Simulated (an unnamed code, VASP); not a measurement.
# HfO2: VASP beside the unnamed code

One calculation is typed for both programs; each brings its own data sets and cutoff. How far apart do they land?

Calculated with the unnamed code; plane waves, with VASP 6.6.1 beside it; single point at PBEsol.

## (1) Starting point

The cell holds 48 atoms: 16 Hf and 32 O. Cell: a = 9.258 Å, b = 8.249 Å, c = 9.258 Å, α = 110.8°, β = 113.9°, γ = 108.2°. It derives from HfO2.

## (2) VASP: single point, PBEsol

With cell and atoms fixed, the geometry can't cause a difference; cores, projectors, grids and the points listed under the comparison can.

Lines of VASP's logs that name or quote its potential files are left out.

Contents of INCAR:

```
SYSTEM = HfO2
PREC = Normal
ENCUT = 400
EDIFF = 1E-05
NELM = 120
ISMEAR = 0
SIGMA = 0.05
LREAL = Auto
ALGO = Fast
GGA = PS
NBANDS = 168
LASPH = .TRUE.
LORBIT = 11
LWAVE = .FALSE.
LCHARG = .FALSE.
KPAR = 4
NCORE = 2
```

Contents of POSCAR:

```
HfO2
1.0
   -5.8480060744      5.0519912484      5.0973702803
    4.1261606382     -5.0519912484      5.0499820617
    5.8480060744      5.0519912484     -5.0973702803
Hf O
16 32
Direct
    0.5818768185      0.4923264218      0.3670382720
    0.0818768184      0.9923264218      0.3670382720
    0.0818768185      0.4923264218      0.8670382720
    0.5818768184      0.9923264218      0.8670382720
    0.8747118502      0.7576735782      0.8395503967
    0.3747118502      0.2576735782      0.8395503967
    0.3747118502      0.7576735782      0.3395503967
    0.8747118502      0.2576735782      0.3395503967
    0.4181231816      0.5076735782      0.6329617281
    0.9181231816      0.0076735782      0.6329617281
    0.9181231816      0.5076735782      0.1329617280
    0.4181231815      0.0076735782      0.1329617281
    0.1252881498      0.2423264218      0.1604496034
    0.6252881498      0.7423264218      0.1604496034
    0.6252881498      0.2423264218      0.6604496034
    0.1252881499      0.7423264218      0.6604496034
    0.5048688138      0.4563200201      0.1176422928
    0.0048688139      0.9563200201      0.1176422929
    0.0048688139      0.4563200201      0.6176422929
    0.5048688138      0.9563200201      0.6176422929
    0.6613222728      0.7936799799      0.7985487938
    0.1613222728      0.2936799799      0.7985487937
    0.1613222728      0.7936799799      0.2985487938
    0.6613222728      0.2936799799      0.2985487938
    0.4951311862      0.5436799799      0.8823577071
    0.9951311861      0.0436799799      0.8823577071
    0.9951311862      0.5436799799      0.3823577071
    0.4951311861      0.0436799799      0.3823577072
    0.3386777273      0.2063200201      0.2014512063
    0.8386777272      0.7063200201      0.2014512063
    0.8386777273      0.2063200201      0.7014512062
    0.3386777272      0.7063200201      0.7014512062
    0.8616918761      0.7143103303      0.5947293404
    0.3616918761      0.2143103304      0.5947293404
    0.3616918761      0.7143103303      0.0947293404
    0.8616918761      0.2143103304      0.0947293404
    0.3804190100      0.5356896697      0.3973815458
    0.8804190100      0.0356896696      0.3973815458
    0.8804190100      0.5356896697      0.8973815458
    0.3804190100      0.0356896697      0.8973815458
    0.1383081239      0.2856896697      0.4052706597
    0.6383081239      0.7856896696      0.4052706597
    0.6383081239      0.2856896697      0.9052706596
    0.1383081239      0.7856896697      0.9052706596
    0.6195809900      0.4643103304      0.6026184542
    0.1195809900      0.9643103304      0.6026184543
    0.1195809900      0.4643103304      0.1026184543
    0.6195809900      0.9643103304      0.1026184543
```

Contents of KPOINTS:

```
Automatic mesh
0
Gamma
2 2 2
0 0 0
```

Potentials, in the order of the species: Hf and O (PBE family, release 64).

The run is started by

```sh
mpirun -np 8 vasp_std
```

Numbers of over 12 decimals in the logs are rounded to 6 here.

What it wrote:

```text
[banner, memory and clock lines left out]
running    8 mpi-ranks, on    1 nodes
[...]
|                                                                             |
|               ----> ADVICE to this user running VASP <----                  |
|                                                                             |
|     You enforced a specific xc type in the INCAR file but a different       |
|     [... a line on the potential file left out ...]
|     I HOPE YOU KNOW WHAT YOU ARE DOING!                                     |
|                                                                             |

 LDA part: xc-table for (Slater+PW92), standard interpolation
 POSCAR, INCAR and KPOINTS ok, starting setup
[...]
entering main loop
       N       E                     dE             d eps       ncg     rms          rms(c)
DAV:   1     0.123418469205E+04    0.12342E+04   -0.11605E+05  2016   0.117E+03
DAV:   2    -0.481825915792E+03   -0.17160E+04   -0.16578E+04  2480   0.291E+02
DAV:   3    -0.584434333601E+03   -0.10261E+03   -0.10193E+03  2472   0.762E+01
DAV:   4    -0.585999481206E+03   -0.15651E+01   -0.15606E+01  2496   0.968E+00
[...]
RMM:  14    -0.509215686802E+03    0.65314E-05   -0.58904E-04  2521   0.456E-02    0.313E-02
RMM:  15    -0.509215699524E+03   -0.12721E-04   -0.15975E-04  2558   0.212E-02    0.230E-02
RMM:  16    -0.509215698934E+03    0.58927E-06   -0.86254E-05  2374   0.180E-02
   1 F= -.50921570E+03 E0= -.50921570E+03  d E =-.727661E-16
```

Hardware: 8 MPI ranks of AMD EPYC 7R13 (Zen 3), shared host.

OUTCAR, selected parts (step 2):

```text
  Total       41.1189403     40.9257246     38.4845391      0.0000000      0.0000000      4.3176673
  in kB      128.9468705    128.3409560    120.6855244      0.0000000      0.0000000     13.5399814
  external PRESSURE =     125.9911170 kB  Pullay stress =       0.0000000 kB

 POSITION                                       TOTAL-FORCE (eV/Angst)
 -----------------------------------------------------------------------------------
      0.77504      2.30668      3.58135         0.422155      0.158730      0.209137
      5.76212     -2.74531      3.55766         0.422155      0.158730      0.209137
      6.62305      2.30668     -1.51602         0.422155      0.158730      0.209137
      5.76212      2.30668      3.55766         0.422155      0.158730      0.209137
      2.92066      4.83268      4.00547        -0.422155      0.158730     -0.209137
      3.78158      4.83268     -1.06821        -0.422155      0.158730     -0.209137
      2.92066     -0.21931      4.00547        -0.422155      0.158730     -0.209137
     -2.06642      4.83268      4.02916        -0.422155      0.158730     -0.209137
      3.35112      2.74531      1.46863        -0.422155     -0.158730     -0.209137
     -1.63596      7.79730      1.49232        -0.422155     -0.158730     -0.209137
     -2.49689      2.74531      6.56600        -0.422155     -0.158730     -0.209137
     -1.63596      2.74531      1.49232        -0.422155     -0.158730     -0.209137
      1.20550      0.21931      1.04451         0.422155     -0.158730      0.209137
      0.34458      0.21931      6.11819         0.422155     -0.158730      0.209137
[...]
-----------------------------------------------------------------------------------
    total drift:                               -0.000005     -0.000002     -0.000000

  FREE ENERGIE OF THE ION-ELECTRON SYSTEM (eV)
  ---------------------------------------------------
  free  energy   TOTEN  =      -509.2156989345 eV

  energy  without entropy=     -509.2156989345  energy(sigma->0) =     -509.21569893

[... 1 further part left out ...]
```

The data set Hf keeps the semicore shell frozen, which is cheaper and a little less accurate.

## (3) the unnamed code: single point, PBEsol

The unnamed code runs on its default PAW (the set named soft_2) files.

The same cell, functional, mesh and smearing now go to the unnamed code, which takes its cutoff from its data sets.

Contents of input.yaml:

```yaml
crystal:
  lattice:
    - [-5.8480060744, 5.0519912484, 5.0973702803]
    - [4.1261606382, -5.0519912484, 5.0499820617]
    - [5.8480060744, 5.0519912484, -5.0973702803]
  atoms:
    - { symbol: Hf, position: [0.5818768185, 0.4923264218, 0.367038272] }
    - { symbol: Hf, position: [0.0818768184, 0.9923264218, 0.367038272] }
    - { symbol: Hf, position: [0.0818768185, 0.4923264218, 0.867038272] }
    - { symbol: Hf, position: [0.5818768184, 0.9923264218, 0.867038272] }
    - { symbol: Hf, position: [0.8747118502, 0.7576735782, 0.8395503967] }
    - { symbol: Hf, position: [0.3747118502, 0.2576735782, 0.8395503967] }
    - { symbol: Hf, position: [0.3747118502, 0.7576735782, 0.3395503967] }
    - { symbol: Hf, position: [0.8747118502, 0.2576735782, 0.3395503967] }
    - { symbol: Hf, position: [0.4181231816, 0.5076735782, 0.6329617281] }
    - { symbol: Hf, position: [0.9181231816, 0.0076735782, 0.6329617281] }
    - { symbol: Hf, position: [0.9181231816, 0.5076735782, 0.132961728] }
    - { symbol: Hf, position: [0.4181231815, 0.0076735782, 0.1329617281] }
    - { symbol: Hf, position: [0.1252881498, 0.2423264218, 0.1604496034] }
    - { symbol: Hf, position: [0.6252881498, 0.7423264218, 0.1604496034] }
    - { symbol: Hf, position: [0.6252881498, 0.2423264218, 0.6604496034] }
    - { symbol: Hf, position: [0.1252881499, 0.7423264218, 0.6604496034] }
    - { symbol: O, position: [0.5048688138, 0.4563200201, 0.1176422928] }
    - { symbol: O, position: [0.0048688139, 0.9563200201, 0.1176422929] }
    - { symbol: O, position: [0.0048688139, 0.4563200201, 0.6176422929] }
    - { symbol: O, position: [0.5048688138, 0.9563200201, 0.6176422929] }
    - { symbol: O, position: [0.6613222728, 0.7936799799, 0.7985487938] }
    - { symbol: O, position: [0.1613222728, 0.2936799799, 0.7985487937] }
    - { symbol: O, position: [0.1613222728, 0.7936799799, 0.2985487938] }
    - { symbol: O, position: [0.6613222728, 0.2936799799, 0.2985487938] }
    - { symbol: O, position: [0.4951311862, 0.5436799799, 0.8823577071] }
    - { symbol: O, position: [0.9951311861, 0.0436799799, 0.8823577071] }
    - { symbol: O, position: [0.9951311862, 0.5436799799, 0.3823577071] }
    - { symbol: O, position: [0.4951311861, 0.0436799799, 0.3823577072] }
    - { symbol: O, position: [0.3386777273, 0.2063200201, 0.2014512063] }
    - { symbol: O, position: [0.8386777272, 0.7063200201, 0.2014512063] }
    - { symbol: O, position: [0.8386777273, 0.2063200201, 0.7014512062] }
    - { symbol: O, position: [0.3386777272, 0.7063200201, 0.7014512062] }
    - { symbol: O, position: [0.8616918761, 0.7143103303, 0.5947293404] }
    - { symbol: O, position: [0.3616918761, 0.2143103304, 0.5947293404] }
    - { symbol: O, position: [0.3616918761, 0.7143103303, 0.0947293404] }
    - { symbol: O, position: [0.8616918761, 0.2143103304, 0.0947293404] }
    - { symbol: O, position: [0.38041901, 0.5356896697, 0.3973815458] }
    - { symbol: O, position: [0.88041901, 0.0356896696, 0.3973815458] }
    - { symbol: O, position: [0.88041901, 0.5356896697, 0.8973815458] }
    - { symbol: O, position: [0.38041901, 0.0356896697, 0.8973815458] }
    - { symbol: O, position: [0.1383081239, 0.2856896697, 0.4052706597] }
    - { symbol: O, position: [0.6383081239, 0.7856896696, 0.4052706597] }
    - { symbol: O, position: [0.6383081239, 0.2856896697, 0.9052706596] }
    - { symbol: O, position: [0.1383081239, 0.7856896697, 0.9052706596] }
    - { symbol: O, position: [0.61958099, 0.4643103304, 0.6026184542] }
    - { symbol: O, position: [0.11958099, 0.9643103304, 0.6026184543] }
    - { symbol: O, position: [0.11958099, 0.4643103304, 0.1026184543] }
    - { symbol: O, position: [0.61958099, 0.9643103304, 0.1026184543] }
hamiltonian:
  xc: pbesol
  pseudopotentials: { kind: paw }
kpoints:
  mp_grid: { grid: [2, 2, 2] }
scf:
  occupations: { method: gaussian, width: 0.05 }
  n_extra_bands: 16
output:
  forces: true
  stress: true
  eigenvalues: true
  write_density: true
  write_potential: true
  elf: true
  volumetric_format: npy
```

The run is started by

```sh
dft run input.yaml --threads 8 --pin off --max-ram 18432MiB --backend cpu --events-out ev --progress --plain --runs-dir out
```

What it wrote:

```text
scf.n_extra_bands = 16 over 304 filled bands (N_el = 608.0): the run solves 320 bands
Engine: dft, aarch64-unknown-linux-gnu
Pseudopotentials: kind: paw
Pseudopotential: Hf, paw, valence charge 26, recommended cutoff 420 eV (normal), Hf.paw
Pseudopotential: O, paw, valence charge 6, recommended cutoff 420 eV (normal), O.paw
Functional definition: PBEsol
  exchange = pbesol_x
  correlation = pbesol_c
Crystal: 48 atoms, lattice volume = 510.907 Å³
Basis set: ecut = 420 eV, 9981 PW (Γ), exchange–correlation on 128×120×128 points (8 copies of the dense FFT grid, shifted against one another)
Bands: 320, of which v1, the nominal top of the filled ones, is band 304 counted from 1 (303 counted from 0)
Symmetry: 16 space group operations
Space group: P21/c (ITA 14), of the structure as read, at distance tolerance 8.0e-5 Å
k-points: 6 of 8
Non-local potential: Hf, projectors of the file, l = 0: 3, l = 1: 2, l = 2: 2, l = 3: 3
Non-local potential: O, projectors of the file, l = 0: 2, l = 1: 2, l = 2: 1
PAW form: soft (Blöchl's): semilocal exchange-correlation on the pseudo side does not see the compensation charge
PAW frozen core: Hf, regenerated for the run's functional, and the local potential with it (the file was generated under x = pbe(κ = 0.804, μ = 0.219515), c = pbe(β = 0.066725))
PAW frozen core: O, regenerated for the run's functional, and the local potential with it (the file was generated under x = pbe(κ = 0.804, μ = 0.219515), c = pbe(β = 0.066725))
PAW one-centre angular grid: Hf, 590 points (default); XC on 64 Gauss nodes
PAW one-centre angular grid: O, 110 points (default); XC on 64 Gauss nodes
Initial density: superposition of atomic densities (neutral atoms: chi_scale 0, normalization atom), corrected by the library's trained network
Initial wavefunctions: pseudopotential atomic-orbital guess
Functional: x = pbesol(κ = 0.804, μ = 0.123457), c = pbesol(β = 0.046)
SCF iter   1: F=—  HF=-267602.651204 eV  |F-HF|=—  |Δ(HF+E_count)|=         —  Δρ=1.91e-2  dr2=1.45e0  ethr=1.77e-3  ⟨swp⟩=5.3  Hψ=6565  notcnv=0
preconditioner: auto → Resta (q_TF=auto, 2.809 Å⁻¹)  ε∞=6.7  [insulator: Δε(μ)=3.943 eV  Ē_g=16.505 eV  σ=0.050 eV  W_gap=1.00  n_scr=202 (ndim 8)  ℏωp=39.4 eV  f_vac=0.067  D(μ)=0.00/eV (n_scr^D=0)  ε∞_Penn≈6.7]
SCF iter   2: F=—  HF=-267602.267365 eV  |F-HF|=—  |Δ(HF+E_count)|=   3.84e-1  Δρ=2.80e-3  dr2=1.63e-2  ethr=2.39e-4  ⟨swp⟩=2.0  Hψ=3865  notcnv=0  defer=56
SCF iter   3: F=—  HF=-267602.270362 eV  |F-HF|=—  |Δ(HF+E_count)|=   3.00e-3  Δρ=1.56e-3  dr2=6.15e-3  ethr=2.69e-6  ⟨swp⟩=2.0  Hψ=2809  notcnv=0  defer=56
SCF iter   4: F=—  HF=-267602.272326 eV  |F-HF|=—  |Δ(HF+E_count)|=   1.96e-3  Δρ=5.74e-4  dr2=1.12e-3  ethr=1.01e-6  ⟨swp⟩=2.0  Hψ=3672  notcnv=0  defer=56
SCF iter   5: F=—  HF=-267602.271900 eV  |F-HF|=—  |Δ(HF+E_count)|=   4.26e-4  Δρ=1.51e-4  dr2=8.88e-5  ethr=1.84e-7  ⟨swp⟩=2.2  Hψ=3375  notcnv=0  defer=56
SCF iter   6: F=—  HF=-267602.272849 eV  |F-HF|=—  |Δ(HF+E_count)|=   9.49e-4  Δρ=3.75e-5  dr2=7.56e-6  ethr=1.46e-8  ⟨swp⟩=2.0  Hψ=3688  notcnv=0  defer=56
SCF iter   7: F=—  HF=-267602.272852 eV  |F-HF|=—  |Δ(HF+E_count)|=   2.72e-6  Δρ=3.36e-5  dr2=4.55e-6  ethr=1.24e-9  ⟨swp⟩=2.2  Hψ=3701  notcnv=0  defer=56
SCF iter   8: F=—  HF=-267602.272851 eV  |F-HF|=—  |Δ(HF+E_count)|=   5.83e-7  Δρ=5.95e-6  dr2=1.89e-7  ethr=7.49e-10  ⟨swp⟩=2.0  Hψ=3304  notcnv=0  defer=56
SCF iter   9: F=-267602.272851 eV  HF=-267602.272851 eV  |F-HF|=2.79e-9  |Δ(HF+E_count)|=   8.81e-8  Δρ=2.00e-6  dr2=2.56e-8  ethr=1.64e-11  ⟨swp⟩=15.2  Hψ=16310  notcnv=0
SCF 1 converged in 9 iterations: F = -267602.272851 eV  dr2 = 2.56e-8
  greatest PAW one-centre occupation: 0.999 electrons in one spin orbital (limit 2), on the Hf atom at site 11 (counted from 0), in its partial waves of l = 3
SCF converged after 9 iterations
Free energy (F): -267602.272851 eV
Harris-Foulkes:  -267602.272851 eV  (|F-HF|=2.79e-9)
Internal energy: -267602.272851 eV  (E = F + TS)
E sigma→0 (E₀):  -267602.272851 eV
Fermi energy:    17.595836 eV
--- Per-component energies (eV) ---
  E_band       = 1008.338437
  E_kinetic    = 12467.622131
  E_local      = -94965.392936  (includes V_loc(G=0)·N_el)
  E_nonlocal   = -18228.182099
  E_hartree    = 43745.048295
  E_xc         = -7129.629209
  E_vxc        = -7294.740848  (∫ρ·V_xc dr)
  E_paw        = -113820.598766  (= ΣΔE_a)
  E_vpaw       = 21538.830140  (= ΣTr[D̂ρ^β])
  E_aug_tail   = 0.079988  (compensation charges beyond the density's cutoff)
  E_ewald      = -89692.366934
  E_core_change = 21.146678  (= ΣΔE_core)
  E_smearing   = -0.000000  (= −TS)
  E_closure    = -0.000000  (closes the sum)
  Σ components = -267602.272851   (vs F -267602.272851, Δ=0.00e0)
--- Forces (eV/Å), atoms counted from 1 ---
  atom   1  Hf     0.36773617     0.17035109     0.30070779
  atom   2  Hf     0.36773617     0.17035109     0.30070779
  atom   3  Hf     0.36773617     0.17035109     0.30070779
  atom   4  Hf     0.36773617     0.17035109     0.30070779
  atom   5  Hf    -0.36773617     0.17035109    -0.30070779
  atom   6  Hf    -0.36773617     0.17035109    -0.30070779
  atom   7  Hf    -0.36773617     0.17035109    -0.30070779
  atom   8  Hf    -0.36773617     0.17035109    -0.30070779
  atom   9  Hf    -0.36773617    -0.17035109    -0.30070779
  atom  10  Hf    -0.36773617    -0.17035109    -0.30070779
  atom  11  Hf    -0.36773617    -0.17035109    -0.30070779
  atom  12  Hf    -0.36773617    -0.17035109    -0.30070779
  atom  13  Hf     0.36773617    -0.17035109     0.30070779
  atom  14  Hf     0.36773617    -0.17035109     0.30070779
  atom  15  Hf     0.36773617    -0.17035109     0.30070779
  atom  16  Hf     0.36773617    -0.17035109     0.30070779
  atom  17  O     -0.07987495     0.00264303    -0.30001270
  atom  18  O     -0.07987495     0.00264303    -0.30001270
  atom  19  O     -0.07987495     0.00264303    -0.30001270
  atom  20  O     -0.07987495     0.00264303    -0.30001270
  atom  21  O      0.07987495     0.00264303     0.30001270
  atom  22  O      0.07987495     0.00264303     0.30001270
  atom  23  O      0.07987495     0.00264303     0.30001270
  atom  24  O      0.07987495     0.00264303     0.30001270
[...]
atom  41  O      0.31409043    -0.02128145    -0.02152829
  atom  42  O      0.31409043    -0.02128145    -0.02152829
  atom  43  O      0.31409043    -0.02128145    -0.02152829
  atom  44  O      0.31409043    -0.02128145    -0.02152829
  atom  45  O     -0.31409043    -0.02128145     0.02152829
  atom  46  O     -0.31409043    -0.02128145     0.02152829
  atom  47  O     -0.31409043    -0.02128145     0.02152829
  atom  48  O     -0.31409043    -0.02128145     0.02152829
  max |Σ_I F_I| component: 4.44e-16 eV/Å
--- Stress (GPa, compression-positive) ---
       20.769129      -0.000000       1.547713
       -0.000000      20.918521      -0.000000
        1.547713      -0.000000      20.803183
  P = ⅓ Tr σ = 20.8303 GPa (208.303 kbar)
--- Band table (eV; the first three rows and the last of 6) ---
  k-point 0: bands = [... 300 lower, 14.9895, 15.0433, 15.3975, 15.5202, 20.0608, 20.0608, 20.2317, 20.4274, ... 12 higher]
  k-point 1: bands = [... 300 lower, 15.0890, 15.0890, 15.1876, 15.1876, 20.1587, 20.1587, 20.2040, 20.2040, ... 12 higher]
  k-point 2: bands = [... 300 lower, 15.1105, 15.1105, 15.3889, 15.3889, 19.9661, 19.9661, 20.4378, 20.4378, ... 12 higher]
  k-point 5: bands = [... 300 lower, 15.0957, 15.0957, 15.1055, 15.4153, 19.6714, 20.1828, 20.1828, 20.4847, ... 12 higher]
```

Wall time 36 s (8 threads of Arm Neoverse N1, shared host); peak memory 4.6 GiB.

Reading the cycles: dr2 is the Hartree energy of the density residual (eV), the measure of convergence; HF is the Harris–Foulkes estimate of the energy, which meets the free energy F at convergence.

The run ends at a pressure of 20.83 GPa, with forces up to 0.50 eV/Å.

## (4) Differences

Known differences besides the PAW data sets themselves: the data sets hold 608 valence electrons in the unnamed code (default PAW (the set named soft_2) files) and 256 in VASP; the cutoff is 420 eV in the unnamed code and 400 eV in VASP (PREC = Normal, projectors in real space); the unnamed code makes its cores anew for this functional, VASP keeps those of its PBE data sets. Total energies have different zeros and are not compared.

The two programs side by side:

| quantity | unnamed code | VASP | difference |
| --- | --- | --- | --- |
| pressure (GPa) | 20.83 | 12.60 | +8.23 |
| gap on the k mesh (eV) | 4.151 | 4.106 | +0.045 |

Forces on 10 of the 48 atoms, picked by the larger force of the two programs (eV/Å; atoms numbered as in POSCAR):

| atom | unnamed code x, y, z | VASP x, y, z |
| --- | --- | --- |
| Hf1 | 0.368, 0.170, 0.301 | 0.422, 0.159, 0.209 |
| Hf2 | 0.368, 0.170, 0.301 | 0.422, 0.159, 0.209 |
| Hf3 | 0.368, 0.170, 0.301 | 0.422, 0.159, 0.209 |
| Hf4 | 0.368, 0.170, 0.301 | 0.422, 0.159, 0.209 |
| Hf5 | -0.368, 0.170, -0.301 | -0.422, 0.159, -0.209 |
| Hf6 | -0.368, 0.170, -0.301 | -0.422, 0.159, -0.209 |
| Hf7 | -0.368, 0.170, -0.301 | -0.422, 0.159, -0.209 |
| Hf8 | -0.368, 0.170, -0.301 | -0.422, 0.159, -0.209 |
| Hf9 | -0.368, -0.170, -0.301 | -0.422, -0.159, -0.209 |
| Hf10 | -0.368, -0.170, -0.301 | -0.422, -0.159, -0.209 |

The forces differ by 44 meV/Å r.m.s., which is 20.5 % of the r.m.s. force of 0.21 eV/Å (both taken over all components). The unnamed code's pressure holds a Pulay correction of 0.89 GPa; VASP's holds none.

## (5) Further runs

The difference is large enough to ask for its cause, so further runs change the set-up of one program at a time, as the table lists.

| run | r.m.s. force difference (% of the r.m.s. force) |
| --- | --- |
| as above | 21 |
| cores kept as stored, as VASP does, whose cores stay as stored | 20 |
| unnamed code's larger PAW set (cutoff 900 eV) | 21 |
| norm-conserving potentials (cutoff 1143 eV) | 32 |

Wall times of the further runs, in the table's order: the unnamed code 25 s, the unnamed code 2.2 min and the unnamed code 66 s, on 8 threads of Arm Neoverse N1, shared host.

## (6) Results

```yaml
r_m_s_force_difference_single_point_pbesol: 21 % of the r.m.s. force
difference_in_pressure_single_point_pbesol: 8.2 GPa
difference_in_gap_on_the_k_mesh_single_point_pbesol: 0.045 eV
```

What this shows: The difference in pressure is 8.2 GPa (single point, PBEsol), beyond the 1 GPa picked in this series as the mark of a large difference. Also far apart in the single point, PBEsol pair: the difference in pressure, 8.2 GPa. For single point, PBEsol: no further run halves the r.m.s. force difference; only the unnamed code's side was varied. How closely two codes agree says nothing of how well the functional describes the real material.

[Lines on the potential files, build, host, timing and source positions are cut from VASP's logs without a mark.]

[Logs are printed without paths, hosts, clocks, repeated set-up lines and the standing remarks that a program may print on its own settings, such as how far it seeks lower states.]

[Hosts, paths, dates, database ids (printed as entryN), source tags and the programs' standing remarks are cut or masked in the printed files.]
